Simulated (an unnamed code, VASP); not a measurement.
**Cross-check of MoS2 between VASP and the unnamed code**

One calculation is typed for both programs; each brings its own data sets. How far apart do they land? Of the first pair: The structure shown is the start of the unnamed-code relaxation below; VASP solves that cell, so the two are compared at the walk's first step.

Calculated with the unnamed code; plane waves, with VASP 6.6.1 beside it; PBE with D3(BJ).

## (1) The structure

Symmetry: P6_3/mmc, No. 194, hexagonal system. Conventional cell: a = 3.183 Å, b = 3.183 Å, c = 11.716 Å, α = 90.00°, β = 90.00°, γ = 120.00°. Nearest to S lie 3 Mo at 2.45 Å. Nearest to Mo lie 6 S at 2.45 Å. Farther neighbours and most contacts between anions are not listed.

## (2) the unnamed code: relaxation, PBE with D3(BJ)

The unnamed code runs on its PAW soft_1 files.

The two programs are compared at the cell with which this relaxation starts, whose forces are those of its first step.

Input file input.yaml:

```yaml
crystal:
  lattice:
    - [3.1831664896, 0.0, 0.0]
    - [-1.5915832448, 2.7567030444, 0.0]
    - [0.0, 0.0, 11.7160567975]
  atoms:
    - { symbol: S, position: [0.3333333333, 0.6666666667, 0.6115805346] }
    - { symbol: S, position: [0.6666666667, 0.3333333333, 0.1115805346] }
    - { symbol: S, position: [0.3333333333, 0.6666666667, 0.8884194654] }
    - { symbol: S, position: [0.6666666667, 0.3333333333, 0.3884194654] }
    - { symbol: Mo, position: [0.3333333333, 0.6666666667, 0.25] }
    - { symbol: Mo, position: [0.6666666667, 0.3333333333, 0.75] }
kpoints:
  mp_grid: { grid: [12, 12, 4] }
hamiltonian:
  xc: pbe
  dispersion: d3bj
  pseudopotentials: { kind: paw, paw: { folder: soft_1 } }
scf:
  occupations: { method: gaussian, width: 0.02 }
output:
  forces: true
  stress: true
  eigenvalues: true
relax:
  adjacent_minimum: "off"
  f_tol: 0.001
  max_steps: 60
  cell: { stress_tol: 0.01, fix: [volume] }
```

Started as:

```bash
$ dft run input.yaml --threads 4 --pin off --max-ram 16384MiB --backend cpu --events-out ev --progress --plain --runs-dir out
```

Numbers of over 12 decimals in the logs are rounded to 6 here.

Log:

```text
Engine: dft, aarch64-unknown-linux-gnu
Pseudopotentials: kind: paw
Pseudopotential: S, paw, valence charge 6, recommended cutoff 420 eV (normal), soft_1/S.paw
Pseudopotential: Mo, paw, valence charge 14, recommended cutoff 420 eV (normal), soft_1/Mo.paw
Functional definition: PBE
  parameter kappa = 0.804
  parameter beta = 0.066725
  exchange = pbe_x(kappa = kappa, mu = beta*pi^2/3)
  correlation = pbe_c(beta = beta)
Crystal: 6 atoms, lattice volume = 102.809 Å³
Basis set: ecut = 420 eV, 2031 PW (Γ), exchange–correlation on 48×48×160 points (8 copies of the dense FFT grid, shifted against one another)
Bands: 32, of which v1, the nominal top of the filled ones, is band 26 counted from 1 (25 counted from 0)
Symmetry: 24 space group operations
Space group: P63/mmc (ITA 194), of the structure as read, at distance tolerance 4.7e-5 Å
k-points: 57 of 576
Non-local potential: S, projectors of the file, l = 0: 2, l = 1: 2, l = 2: 1
Non-local potential: Mo, projectors of the file, l = 0: 3, l = 1: 2, l = 2: 2, l = 3: 1
PAW form: soft (Blöchl's): semilocal exchange-correlation on the pseudo side does not see the compensation charge
PAW one-centre angular grid: S, 110 points (default); XC on 64 Gauss nodes
PAW one-centre angular grid: Mo, 590 points (default); XC on 64 Gauss nodes
Initial density: superposition of atomic densities (chi_scale 0.1, normalization cell, long waves kept (reshape's long-wave potential 0.06 eV rms))
Initial wavefunctions: pseudopotential atomic-orbital guess
Functional: x = pbe(κ = 0.804, μ = 0.219515), c = pbe(β = 0.066725)
SCF iter   1: F=—  HF=-13529.422889 eV  |F-HF|=—  |Δ(HF+E_count)|=         —  Δρ=6.16e-2  dr2=4.96e0  ethr=3.10e-3  ⟨swp⟩=8.4  Hψ=9270  notcnv=0
preconditioner: auto → Resta (q_TF=auto, 2.435 Å⁻¹)  ε∞=8.6  [insulator: Δε(μ)=0.376 eV  Ē_g=7.967 eV  σ=0.020 eV  W_gap=1.00  n_scr=26 (ndim 8)  ℏωp=22.0 eV  f_vac=0.000  D(μ)=0.00/eV (n_scr^D=0)  ε∞_Penn≈8.6]
SCF iter   2: F=—  HF=-13528.292847 eV  |F-HF|=—  |Δ(HF+E_count)|=    1.13e0  Δρ=3.20e-2  dr2=1.31e0  ethr=3.10e-3  ⟨swp⟩=2.3  Hψ=3393  notcnv=0  defer=80
SCF iter   3: F=—  HF=-13527.926833 eV  |F-HF|=—  |Δ(HF+E_count)|=   3.66e-1  Δρ=5.67e-3  dr2=4.12e-2  ethr=2.51e-3  ⟨swp⟩=2.5  Hψ=2984  notcnv=0  defer=80
SCF iter   4: F=—  HF=-13527.925651 eV  |F-HF|=—  |Δ(HF+E_count)|=   1.18e-3  Δρ=1.57e-3  dr2=3.70e-3  ethr=7.92e-5  ⟨swp⟩=2.2  Hψ=2881  notcnv=0  defer=80
SCF iter   5: F=—  HF=-13527.926707 eV  |F-HF|=—  |Δ(HF+E_count)|=   1.06e-3  Δρ=7.35e-4  dr2=8.23e-4  ethr=7.12e-6  ⟨swp⟩=2.1  Hψ=3320  notcnv=0  defer=80
SCF iter   6: F=—  HF=-13527.926726 eV  |F-HF|=—  |Δ(HF+E_count)|=   1.82e-5  Δρ=1.00e-4  dr2=1.52e-5  ethr=1.58e-6  ⟨swp⟩=2.3  Hψ=2857  notcnv=0  defer=80
SCF iter   7: F=—  HF=-13527.926870 eV  |F-HF|=—  |Δ(HF+E_count)|=   1.44e-4  Δρ=2.74e-5  dr2=8.64e-7  ethr=2.92e-8  ⟨swp⟩=2.2  Hψ=2992  notcnv=0  defer=80
SCF iter   8: F=-13527.926872 eV  HF=-13527.926872 eV  |F-HF|=3.99e-8  |Δ(HF+E_count)|=   2.11e-6  Δρ=4.93e-6  dr2=2.61e-8  ethr=1.92e-10  ⟨swp⟩=12.5  Hψ=9690  notcnv=0
SCF 1 converged in 8 iterations: F = -13527.926872 eV  dr2 = 2.61e-8
  greatest PAW one-centre occupation: 0.999 electrons in one spin orbital (limit 2), on the Mo atom at site 5 (counted from 0), in its partial waves of l = 0
relax step   1: F+E_penalty+E_count = -13527.92687190 eV  Δ(F+E_penalty+E_count) = +0.000e0 eV  max|allowed force component| = 1.355e0 eV/Å  Δτ_max = 0.0000 Å  P = -7.401 GPa  Ω = 102.809 Å³  fix = [volume]  reactions: volume -7.401 GPa  (8 SCF iters, dr2 threshold 1.00e-7 eV, accepted)
[...]
relax step   7: F+E_penalty+E_count = -13528.16583769 eV  Δ(F+E_penalty+E_count) = -6.151e-7 eV  max|allowed force component| = 1.137e-4 eV/Å  Δτ_max = 0.0001 Å  P = +0.510 GPa  Ω = 102.809 Å³  energy of the carried Pulay correction = -5.811e-8 eV  fix = [volume]  reactions: volume +0.510 GPa  (8 SCF iters, dr2 threshold 5.40e-10 eV, accepted)
[...]
relax step   8: F+E_penalty+E_count = -13528.16583869 eV  Δ(F+E_penalty+E_count) = -9.974e-7 eV  max|allowed force component| = 1.124e-4 eV/Å  Δτ_max = 0.0000 Å  P = +0.510 GPa  Ω = 102.809 Å³  fix = [volume]  reactions: volume +0.510 GPa  stress off target by 3.00e-4 GPa on what of the cell is left free  SCF on the basis re-selected at this cell (its energy is not comparable with the rows above)  (12 SCF iters)
basis re-selected at this cell: Δ(F+E_penalty+E_count) = -9.974e-7 eV, ΔP = -0.000 GPa vs the last step (what re-selecting the basis moved, of the pressure what is left beyond the Pulay correction that the steps carried, after the strain that the cell walked since its last selection, with what the two solves' SCF thresholds leave and, on support functions, any second-order correction that the steps lacked; it is no m [...]
SCF converged after 12 iterations
Free energy (F): -13528.165839 eV
Harris-Foulkes:  -13528.165839 eV  (|F-HF|=0.00e0)
Internal energy: -13528.165839 eV  (E = F + TS)
E sigma→0 (E₀):  -13528.165839 eV
Fermi energy:    12.030765 eV
--- Per-component energies (eV) ---
  E_band       = -278.569927
  E_kinetic    = 1271.436274
  E_local      = -3693.180199  (includes V_loc(G=0)·N_el)
  E_nonlocal   = 433.974768
  E_hartree    = 1419.799886
  E_xc         = -710.119693
  E_vxc        = -773.173779  (∫ρ·V_xc dr)
  E_paw        = -8857.363419  (= ΣΔE_a)
  E_vpaw       = -357.226854  (= ΣTr[D̂ρ^β])
  E_aug_tail   = 0.000090  (compensation charges beyond the density's cutoff)
  E_ewald      = -3390.060215
  E_disp       = -2.653330  (pairwise vdW)
  E_smearing   = -0.000000  (= −TS)
  E_closure    = 0.000000  (closes the sum)
  Σ components = -13528.165839   (vs F -13528.165839, Δ=0.00e0)
--- Forces (eV/Å), atoms counted from 1 ---
  atom   1  S      0.00000000     0.00000000    -0.00011239
  atom   2  S     -0.00000000    -0.00000000    -0.00011239
  atom   3  S      0.00000000     0.00000000     0.00011239
  atom   4  S     -0.00000000    -0.00000000     0.00011239
  atom   5  Mo     0.00000000    -0.00000000     0.00000000
  atom   6  Mo     0.00000000     0.00000000     0.00000000
  max |Σ_I F_I| component: 4.63e-18 eV/Å
--- Stress (GPa, compression-positive) ---
        0.509693       0.000000       0.000000
        0.000000       0.509693       0.000000
        0.000000       0.000000       0.510143
  P = ⅓ Tr σ = 0.5098 GPa (5.098 kbar)
--- Band table (eV; the first three rows and the last of 57) ---
  k-point 0: bands = [... 22 lower, 9.4784, 10.3277, 10.5882, 11.6596, 13.7212, 13.7212, 13.7600, 13.7600, ... 2 higher]
  k-point 1: bands = [... 22 lower, 9.4685, 9.7302, 11.0295, 11.5972, 13.7206, 13.7206, 13.7400, 13.7400, ... 2 higher]
  k-point 2: bands = [... 22 lower, 9.4446, 9.4446, 11.3963, 11.3963, 13.7236, 13.7236, 13.7236, 13.7236, ... 2 higher]
  k-point 56: bands = [... 22 lower, 8.6530, 8.6530, 10.8722, 10.8722, 12.7089, 12.7089, 13.8368, 13.8368, ... 2 higher]
--- Relaxed structure (6 steps of the walk, 6 accepted, 2 SCFs on fresh bases) ---
  F+E_penalty+E_count = -13528.16583869 eV   max|allowed force component| = 1.124e-4 eV/Å   (the final SCF, on the basis selected at the relaxed cell)
  cell:  # Å, volume = 102.8089 Å³
    - [3.144706, 0.0, 0.0]
    - [-1.572353, 2.723395, 0.0]
    - [0.0, 0.0, 12.004389]
  atoms:
    - { symbol: S, position: [0.333333, 0.666667, 0.619532] }
    - { symbol: S, position: [0.666667, 0.333333, 0.119532] }
    - { symbol: S, position: [0.333333, 0.666667, 0.880468] }
    - { symbol: S, position: [0.666667, 0.333333, 0.380468] }
    - { symbol: Mo, position: [0.333333, 0.666667, 0.25] }
    - { symbol: Mo, position: [0.666667, 0.333333, 0.75] }
```

Elapsed: 26 s, on 4 threads of Arm Neoverse V1, shared host; peak memory 0.56 GiB.

Reading the cycles: dr2 is the Hartree energy of the density residual (eV), the measure of convergence; HF is the Harris–Foulkes estimate of the energy, which meets the free energy F at convergence.

## (3) VASP: single point, PBE with D3(BJ), start cell, pair 1

The same cell, functional, mesh and smearing now go to VASP, with its own data sets.

Lines of VASP's logs that name or quote its potential files are left out.

Input file INCAR:

```
SYSTEM = MoS2
PREC = Accurate
ENCUT = 400
EDIFF = 1E-06
NELM = 120
ISMEAR = 0
SIGMA = 0.02
LREAL = .FALSE.
ALGO = Normal
GGA = PE
IVDW = 12
NBANDS = 32
LASPH = .TRUE.
LORBIT = 11
LWAVE = .FALSE.
LCHARG = .FALSE.
ISIF = 2
GGA_COMPAT = .FALSE.
EFERMI = MIDGAP
KPAR = 2
```

Input file POSCAR:

```
MoS2
1.0
    3.1831660000      0.0000000000      0.0000000000
   -1.5915830000      2.7567030000      0.0000000000
    0.0000000000      0.0000000000     11.7160570000
S Mo
4 2
Direct
    0.3333333333      0.6666666667      0.6115805002
    0.6666666667      0.3333333333      0.1115805428
    0.3333333333      0.6666666667      0.8884194572
    0.6666666667      0.3333333333      0.3884194998
    0.3333333333      0.6666666667      0.2499999787
    0.6666666667      0.3333333333      0.7500000213
```

Input file KPOINTS:

```
Automatic mesh
0
Gamma
12 12 4
0 0 0
```

PAW data sets: S and Mo_sv (PBE family, release 64).

Started as:

```bash
$ mpirun -np 2 vasp_std
```

Log:

```text
[banner, memory and clock lines left out]
running    2 mpi-ranks, on    1 nodes
 distrk:  each k-point on    1 cores,    2 groups
 distr:  one band on    1 cores,    1 groups

 POSCAR found type information on POSCAR S Mo
 POSCAR found :  2 types and       6 ions
 LDA part: xc-table for (Slater+PW92), standard interpolation
 POSCAR, INCAR and KPOINTS ok, starting setup
 FFT: planning ... GRIDC
 FFT: planning ... GRID_SOFT
 FFT: planning ... GRID
 WAVECAR not read
 entering main loop
       N       E                     dE             d eps       ncg     rms          rms(c)
DAV:   1     0.379689568818E+03    0.37969E+03   -0.26150E+04  4120   0.127E+03
DAV:   2    -0.261520391204E+02   -0.40584E+03   -0.39567E+03  4584   0.354E+02
DAV:   3    -0.459173947751E+02   -0.19765E+02   -0.19615E+02  4672   0.695E+01
DAV:   4    -0.463161494085E+02   -0.39875E+00   -0.39788E+00  4456   0.988E+00
DAV:   5    -0.463258779223E+02   -0.97285E-02   -0.97240E-02  4720   0.145E+00    0.307E+01
DAV:   6    -0.443297541091E+02    0.19961E+01   -0.23496E+01  3976   0.256E+01    0.133E+01
DAV:   7    -0.436850040045E+02    0.64475E+00   -0.12032E+01  4088   0.175E+01    0.758E+00
DAV:   8    -0.432601199796E+02    0.42488E+00   -0.17429E+00  4608   0.722E+00    0.318E+00
DAV:   9    -0.432757815802E+02   -0.15662E-01   -0.18482E-01  4808   0.209E+00    0.142E+00
DAV:  10    -0.432628393729E+02    0.12942E-01   -0.81379E-02  4408   0.158E+00    0.382E-01
DAV:  11    -0.432629488623E+02   -0.10949E-03   -0.32949E-03  4504   0.309E-01    0.260E-01
DAV:  12    -0.432627905314E+02    0.15833E-03   -0.64564E-04  4544   0.129E-01    0.980E-02
DAV:  13    -0.432627791906E+02    0.11341E-04   -0.15711E-04  4896   0.662E-02    0.228E-02
DAV:  14    -0.432627823314E+02   -0.31408E-05   -0.96999E-06  4152   0.169E-02    0.233E-02
DAV:  15    -0.432627817140E+02    0.61742E-06   -0.36265E-06  3936   0.122E-02
   1 F= -.45919623E+02 E0= -.45919623E+02  d E =-.210600E-83
```

(Part 1 of 2 ends here.)

[Lines on the potential files, build, host, timing and source positions are cut from VASP's logs without a mark.]

[Logs are printed without paths, hosts, clocks, repeated set-up lines and the standing remarks that a program may print on its own settings, such as how far it seeks lower states.]

[Hosts, paths, dates, database ids (printed as entryN), source tags and the programs' standing remarks are cut or masked in the printed files.]

[VASP runs that did not converge can be left out without a line of their own.]
